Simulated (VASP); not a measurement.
# Si (I4_1/amd) in VASP: further runs

Runs on Si. Level: PBE. Tasks: single point.

Everything below comes from runs of VASP 6.6.1. Logs are shortened: lines on timing, memory, paths and dates and some standing lists are left out, and cuts for length are marked.

## 1. Starting point

The structure is tetragonal, space group I4_1/amd (No. 141). Conventional cell: a = 4.689 Å, b = 4.689 Å, c = 2.568 Å, α = 90.00°, β = 90.00°, γ = 90.00°. Around Si (site symmetry -4m2) lie 6 Si at 2.43 to 2.57 Å.

This isn't the form of Si at room conditions, which is diamond.

## 2. Single point, PBE

INCAR reads:

```
ALGO = Normal ; EDIFF = 1E-6
ENCUT = 520 ; GGA = PE
ISIF = 2 ; ISMEAR = 0
LASPH = True ; LCHARG = False
LREAL = False ; LWAVE = False
NBANDS = 11 ; NELM = 80
PREC = Accurate ; SIGMA = 0.05
```

KPOINTS reads:

```
k-points
0
Gamma
  20 20 20
```

POSCAR reads:

```
Si
1.0
   -2.3446902516      2.3446902516      1.2838116230
    2.3446902516     -2.3446902516      1.2838116230
    2.3446902516      2.3446902516     -1.2838116230
Si
2
Direct
    0.2500000000      0.7500000000      0.5000000000
    0.5000000000      0.5000000000      0.0000000000
```

Potentials or basis: VASP PAW PBE potentials, release 64 (Si).

On the command line:

```
$ cat potpaw_PBE.64/Si/POTCAR > POTCAR
$ mpirun -np 1 vasp_std > vasp.out
```

OUTCAR:

```text
EDIFF = 1E-6
   ENCUT = 520
   GGA = PE
   ISIF = 2
   ISMEAR = 0
   LASPH = True
   LREAL = False
   NELM = 80
   PREC = Accurate

 ion  position               nearest neighbor table
   1  0.250  0.750  0.500-   2 2.43   2 2.43   2 2.43   2 2.43   2 3.03   2 3.03   2 3.03   2 3.03

   2  0.500  0.500  0.000-   1 2.43   1 2.43   1 2.43   1 2.43   1 3.03   1 3.03   1 3.03   1 3.03

  LATTYP: Found a body centered tetragonal cell.
 ALAT       =     4.6893805032
 C/A-ratio  =     0.5475399670

  Lattice vectors:

 A1 = (  -2.3446902516,   2.3446902516,   1.2838116230)
 A2 = (   2.3446902516,  -2.3446902516,   1.2838116230)
 A3 = (   2.3446902516,   2.3446902516,  -1.2838116230)

Analysis of symmetry for initial positions (statically):
=====================================================================
 Subroutine PRICEL returns:
 Original cell was already a primitive cell.

 Routine SETGRP: Setting up the symmetry group for a
 body centered tetragonal supercell.

 Subroutine GETGRP returns: Found 16 space group operations
 (whereof  8 operations were pure point group operations)
 out of a pool of 16 trial point group operations.

The static configuration has the point symmetry D_2d.
 The point group associated with its full space group is D_4h.

Analysis of symmetry for dynamics (positions and initial velocities):
=====================================================================
 Subroutine PRICEL returns:
 Original cell was already a primitive cell.

 Routine SETGRP: Setting up the symmetry group for a
 body centered tetragonal supercell.

 Subroutine GETGRP returns: Found 16 space group operations
 (whereof  8 operations were pure point group operations)
 out of a pool of 16 trial point group operations.

The dynamic configuration has the point symmetry D_2d.
 The point group associated with its full space group is D_4h.

 Subroutine INISYM returns: Found 16 space group operations
 (whereof  8 operations are pure point group operations),
 and found     1 'primitive' translations

----------------------------------------------------------------------------------------

                                     Primitive cell

  volume of cell :      28.2314

  direct lattice vectors                    reciprocal lattice vectors
    -2.344690252  2.344690252  1.283811623     0.000000000  0.213247784  0.389465239
     2.344690252 -2.344690252  1.283811623     0.213247784  0.000000000  0.389465239
     2.344690252  2.344690252 -1.283811623     0.213247784  0.213247784  0.000000000

  length of vectors
     3.555744231  3.555744231  3.555744231     0.444024537  0.444024537  0.301577908

  position of ions in fractional coordinates (direct lattice)
     0.250000000  0.750000000  0.500000000
     0.500000000  0.500000000  0.000000000

  ion indices of the primitive-cell ions
   primitive index   ion index
                 1           1
                 2           2

----------------------------------------------------------------------------------------

 KPOINTS: k-points

Automatic generation of k-mesh.
 Grid dimensions read from file:
 generate k-points for:   20   20   20

 Generating k-lattice:

  Cartesian coordinates                     Fractional coordinates (reciprocal lattice)
     0.000000000  0.010662389  0.019473262     0.050000000  0.000000000  0.000000000
     0.010662389  0.000000000  0.019473262     0.000000000  0.050000000  0.000000000
     0.010662389  0.010662389  0.000000000     0.000000000  0.000000000  0.050000000

  Length of vectors
     0.022201227  0.022201227  0.015078895

  Shift w.r.t. Gamma in fractional coordinates (k-lattice)
     0.000000000  0.000000000  0.000000000

 Subroutine IBZKPT returns following result:
 ===========================================

 Found    641 irreducible k-points:

 Following reciprocal coordinates:
            Coordinates               Weight
  0.000000  0.000000  0.000000      1.000000
  0.050000 -0.000000  0.000000      8.000000
  0.100000 -0.000000  0.000000      8.000000
  0.150000 -0.000000  0.000000      8.000000
  0.200000 -0.000000  0.000000      8.000000
  0.250000 -0.000000  0.000000      8.000000
[... 16 lines left out ...]
 -0.400000  0.050000 -0.000000     16.000000
 -0.350000  0.050000 -0.000000     16.000000
 [... further k-points ...]
   k-points           NKPTS =    641   k-points in BZ     NKDIM =    641   number of bands    NBANDS=     11
   number of dos      NEDOS =    301   number of ions     NIONS =      2
   total plane-waves  NPLWV =  21952
   dimension x,y,z NGX =    28 NGY =   28 NGZ =   28
   dimension x,y,z NGXF=    56 NGYF=   56 NGZF=   56
   ions per type =               2
   NGX,Y,Z   is equivalent  to a cutoff of  13.09, 13.09, 13.09 a.u.
   NGXF,Y,Z  is equivalent  to a cutoff of  26.18, 26.18, 26.18 a.u.
 SYSTEM =  unknown system
   PREC   = accura    normal or accurate (medium, high low for compatibility)
   ISTART =      0    job   : 0-new  1-cont  2-samecut
   ICHARG =      2    charge: 1-file 2-atom 10-const
   ISPIN  =      1    spin polarized calculation?
   LNONCOLLINEAR =      F non collinear calculations
   LSORBIT =      F    spin-orbit coupling
   LASPH  =      T    aspherical Exc in radial PAW
   ENCUT  =  520.0 eV  38.22 Ry    6.18 a.u.   6.61  6.61  6.61*2*pi/ulx,y,z
   NELM   =     80;   NELMIN=  2; NELMDL= -5     # of ELM steps
   EDIFF  = 0.1E-05   stopping-criterion for ELM
   LREAL  =      F    real-space projection
   EDIFFG = 0.1E-04   stopping-criterion for IOM
   NSW    =      0    number of steps for IOM
   IBRION =     -1    ionic relax: 0-MD 1-quasi-New 2-CG
   NFREE  =      0    steps in history (QN), initial steepest desc. (CG)
   ISIF   =      2    stress and relaxation
   ISYM   =      2    0-nonsym 1-usesym 2-fastsym
   POTIM  = 0.5000    time-step for ionic-motion
   TEBEG  =    0.0;   TEEND  =   0.0 temperature during run
   PSTRESS=    0.0 pullay stress
   NELECT =       8.0000    total number of electrons
   NUPDOWN=      -1.0000    fix difference up-down
   EMIN   =  10.00;   EMAX   =-10.00  energy-range for DOS
   EFERMI =   0.00;   METHOD = LEGACY
   ISMEAR =     0;   SIGMA  =   0.05  broadening in eV -4-tet -1-fermi 0-gaus
   EFERMI_NEDOS =   21; number of points for ismear=-14 and -15
   IALGO  =     38    algorithm
   IMIX   =      4    mixing-type and parameters
     AMIX     =   0.40;   BMIX     =  1.00
     AMIX_MAG =   1.60;   BMIX_MAG =  1.00
  volume/ion in A,a.u.               =      14.12        95.26
  Fermi-wavevector in a.u.,A,eV,Ry     =   1.075294  2.032012 15.731848  1.156258
  Thomas-Fermi vector in A             =   2.211147
   LORBIT       =      0    0 simple, 1 ext, 2 COOP (PROOUT), +10 PAW based schemes
   GGA     = PE    functional components
   LHFCALC =     F    Hartree Fock is set to
   AEXX    =    0.0000 exact exchange contribution
   IVDW    =     0    specifies the selected vdW correction
   LEPSILON=     F    determine dielectric tensor
   LRPA    =     F    only Hartree local field effects (RPA)
 non-spin polarized calculation
 Gauss-broadening in eV      SIGMA  =   0.05
  energy-cutoff  :      520.00
  volume of cell :       28.23
 maximum number of plane-waves:       784
   NGX = 13   NGY = 13   NGZ = 13

 number of electron       8.0000001 magnetization

 Free energy of the ion-electron system (eV)
  ---------------------------------------------------
  ext. energy  EPLUGINS =         0.00000000
  ---------------------------------------------------
  free energy    TOTEN  =       -10.19107589 eV

  energy without entropy =      -10.19031695  energy(sigma->0) =      -10.19069642

 E-fermi :  10.1453     XC(G=0): -11.2179

 val. band max:       10.1415560050   @ k =  -0.2500   0.3500   0.1500
 cond. band min:      10.1469004298   @ k =   0.4500   0.4000   0.0000
 fundamental gap:      0.0053444247
 Fermi energy:        10.1453112000

 k-point     1 :       0.0000    0.0000    0.0000
  band No.  band energies     occupation
      1      -4.2763      2.00000
      2       7.4474      2.00000
      3       7.4474      2.00000
      4       8.2609      2.00000
      5      11.3718      0.00000
      6      17.9766      0.00000
      7      19.6252      0.00000
      8      19.6252      0.00000
      9      20.3707      0.00000
     10      20.4726      0.00000
     11      21.5019      0.00000

 k-point     2 :       0.0500   -0.0000    0.0000
  band No.  band energies     occupation
      1      -4.2051      2.00000
      2       7.1843      2.00000
      3       7.4096      2.00000
      4       8.6443      2.00000
      5      11.5409      0.00000
      6      17.5732      0.00000
      7      18.8873      0.00000
      8      19.5495      0.00000
      9      19.6425      0.00000
     10      20.8994      0.00000
     11      21.8276      0.00000

 k-point     3 :       0.1000   -0.0000    0.0000
  band No.  band energies     occupation
      1      -3.9916      2.00000
      2       6.8215      2.00000
      3       7.3236      2.00000
      4       9.3606      2.00000
      5      12.0183      0.00000
      6      16.6369      0.00000
      7      17.2607      0.00000
      8      19.0468      0.00000
      9      19.1522      0.00000
     10      20.0974      0.00000
     11      21.8994      0.00000
[... 267 lines left out ...]
 k-point    23 :      -0.4000    0.0500   -0.0000
  band No.  band energies     occupation
      1      -0.5668      2.00000
      2       6.0195      2.00000
      3       7.0600      2.00000
      4       7.6389      2.00000
      5      10.9619      0.00000
      6      13.1544      0.00000
      7      14.8151      0.00000
      8      16.0036      0.00000
      9      17.6037      0.00000
     10      18.8789      0.00000
     11      23.0831      0.00000

 k-point    24 :      -0.3500    0.0500   -0.0000
  band No.  band energies     occupation
      1      -1.5057      2.00000
      2       5.8117      2.00000
      3       7.3299      2.00000
      4       8.7435      2.00000
      5      11.9316      0.00000
      6      14.0731      0.00000
      7      14.6775      0.00000
      8      15.5305      0.00000
      9      17.4002      0.00000
     10      17.9590      0.00000
     11      22.3890      0.00000

 [... further k-points ...]

------------------------ aborting loop because EDIFF is reached ----------------------------------------

  FORCE on cell =-STRESS in cart. coord.  units (eV):
  Direction    XX          YY          ZZ          XY          YZ          ZX
  --------------------------------------------------------------------------------------
  -------------------------------------------------------------------------------------
  Total        1.9016055      1.9016055      1.9069604      0.0000000      0.0000000      0.0000000
  in kB      107.9192089    107.9192089    108.2231115      0.0000000      0.0000000      0.0000000
  external PRESSURE =     108.0205098 kB  Pullay stress =       0.0000000 kB

 VOLUME and BASIS-vectors are now :
 -----------------------------------------------------------------------------
  energy-cutoff  :      520.00
  volume of cell :       28.23
      direct lattice vectors                 reciprocal lattice vectors
    -2.344690252  2.344690252  1.283811623     0.000000000  0.213247784  0.389465239
     2.344690252 -2.344690252  1.283811623     0.213247784  0.000000000  0.389465239
     2.344690252  2.344690252 -1.283811623     0.213247784  0.213247784  0.000000000

 POSITION                                       TOTAL-FORCE (eV/Angst)
 -----------------------------------------------------------------------------------
      2.34469     -0.00000      0.64191         0.000000     -0.000000      0.000000
      0.00000      0.00000      1.28381        -0.000000      0.000000     -0.000000
 -----------------------------------------------------------------------------------
    total drift:                                0.000000      0.000000      0.000000

  FREE ENERGIE OF THE ION-ELECTRON SYSTEM (eV)
  ---------------------------------------------------
  free  energy   TOTEN  =       -10.1910758891 eV

  energy  without entropy=      -10.1903169525  energy(sigma->0) =      -10.19069642
```

Run time: 85 s. Hardware: 1 thread of AMD EPYC 9R45 (Zen 5), shared host; peak memory 0.24 GiB.

What came out:

```yaml
Free_energy: -10.1911 eV
Pressure: 10.8 GPa
Band_gap_on_the_k_mesh: none (metal or under the smearing width)
```

## 3. Single point, PBE

This run uses another cell than the first one, of 11.05 Å³/atom, 0.783 times its volume.

INCAR reads:

```
SYSTEM = Si
ALGO = Normal ; EDIFF = 1E-6
ENCUT = 520 ; GGA = PE
ISIF = 2 ; ISMEAR = 0
LASPH = .True. ; LCHARG = .False.
LREAL = .False. ; LWAVE = .False.
NBANDS = 11 ; NELM = 100
PREC = Accurate ; SIGMA = 0.05
```

KPOINTS reads:

```
k-points
0
Gamma
  22 22 22
  0 0 0
```

POSCAR reads:

```
Si
1.0
   -2.1761191994      2.1761191994      1.1664108925
    2.1761191994     -2.1761191994      1.1664108925
    2.1761191994      2.1761191994     -1.1664108925
Si
2
Direct
    0.2500000000      0.7500000000      0.5000000000
    0.5000000000      0.5000000000      0.0000000000
```

Potentials or basis: VASP PAW PBE potentials, release 64 (Si).

On the command line:

```
$ cat potpaw_PBE.64/Si/POTCAR > POTCAR
$ mpirun -np 1 vasp_std > vasp.out
```

Run time: 69 s. Hardware: 1 thread of AMD EPYC 9R45 (Zen 5), shared host; peak memory 0.23 GiB.

It converged, with:

- Free energy: -8.8216 eV
- Pressure: 71.8 GPa
- Band gap on the k mesh: none (metal or under the smearing width)

Levels at points of the mesh, in eV from the Fermi level:
```
           k point  band 1  band 2  band 3  band 4  band 5  band 6  band 7  band 8  band 9
(0.00, 0.00, 0.00)  -16.89   -3.43   -3.43   -1.44   -0.14    8.27   10.84   11.59   11.59
(0.50, 0.00, 0.00)   -8.65   -8.43   -2.68   -2.11   -0.77   -0.11    5.90    6.11   11.35
(0.50, 0.50, 0.00)  -13.12  -13.12   -0.10   -0.10    2.67    2.67   11.26   11.26   11.89
(0.50, 0.50, 0.50)   -9.69   -9.69   -9.16   -9.16    7.65    7.65   16.78   16.78   17.54
```

Caveat: the pressure on the cell as given is tens of GPa.
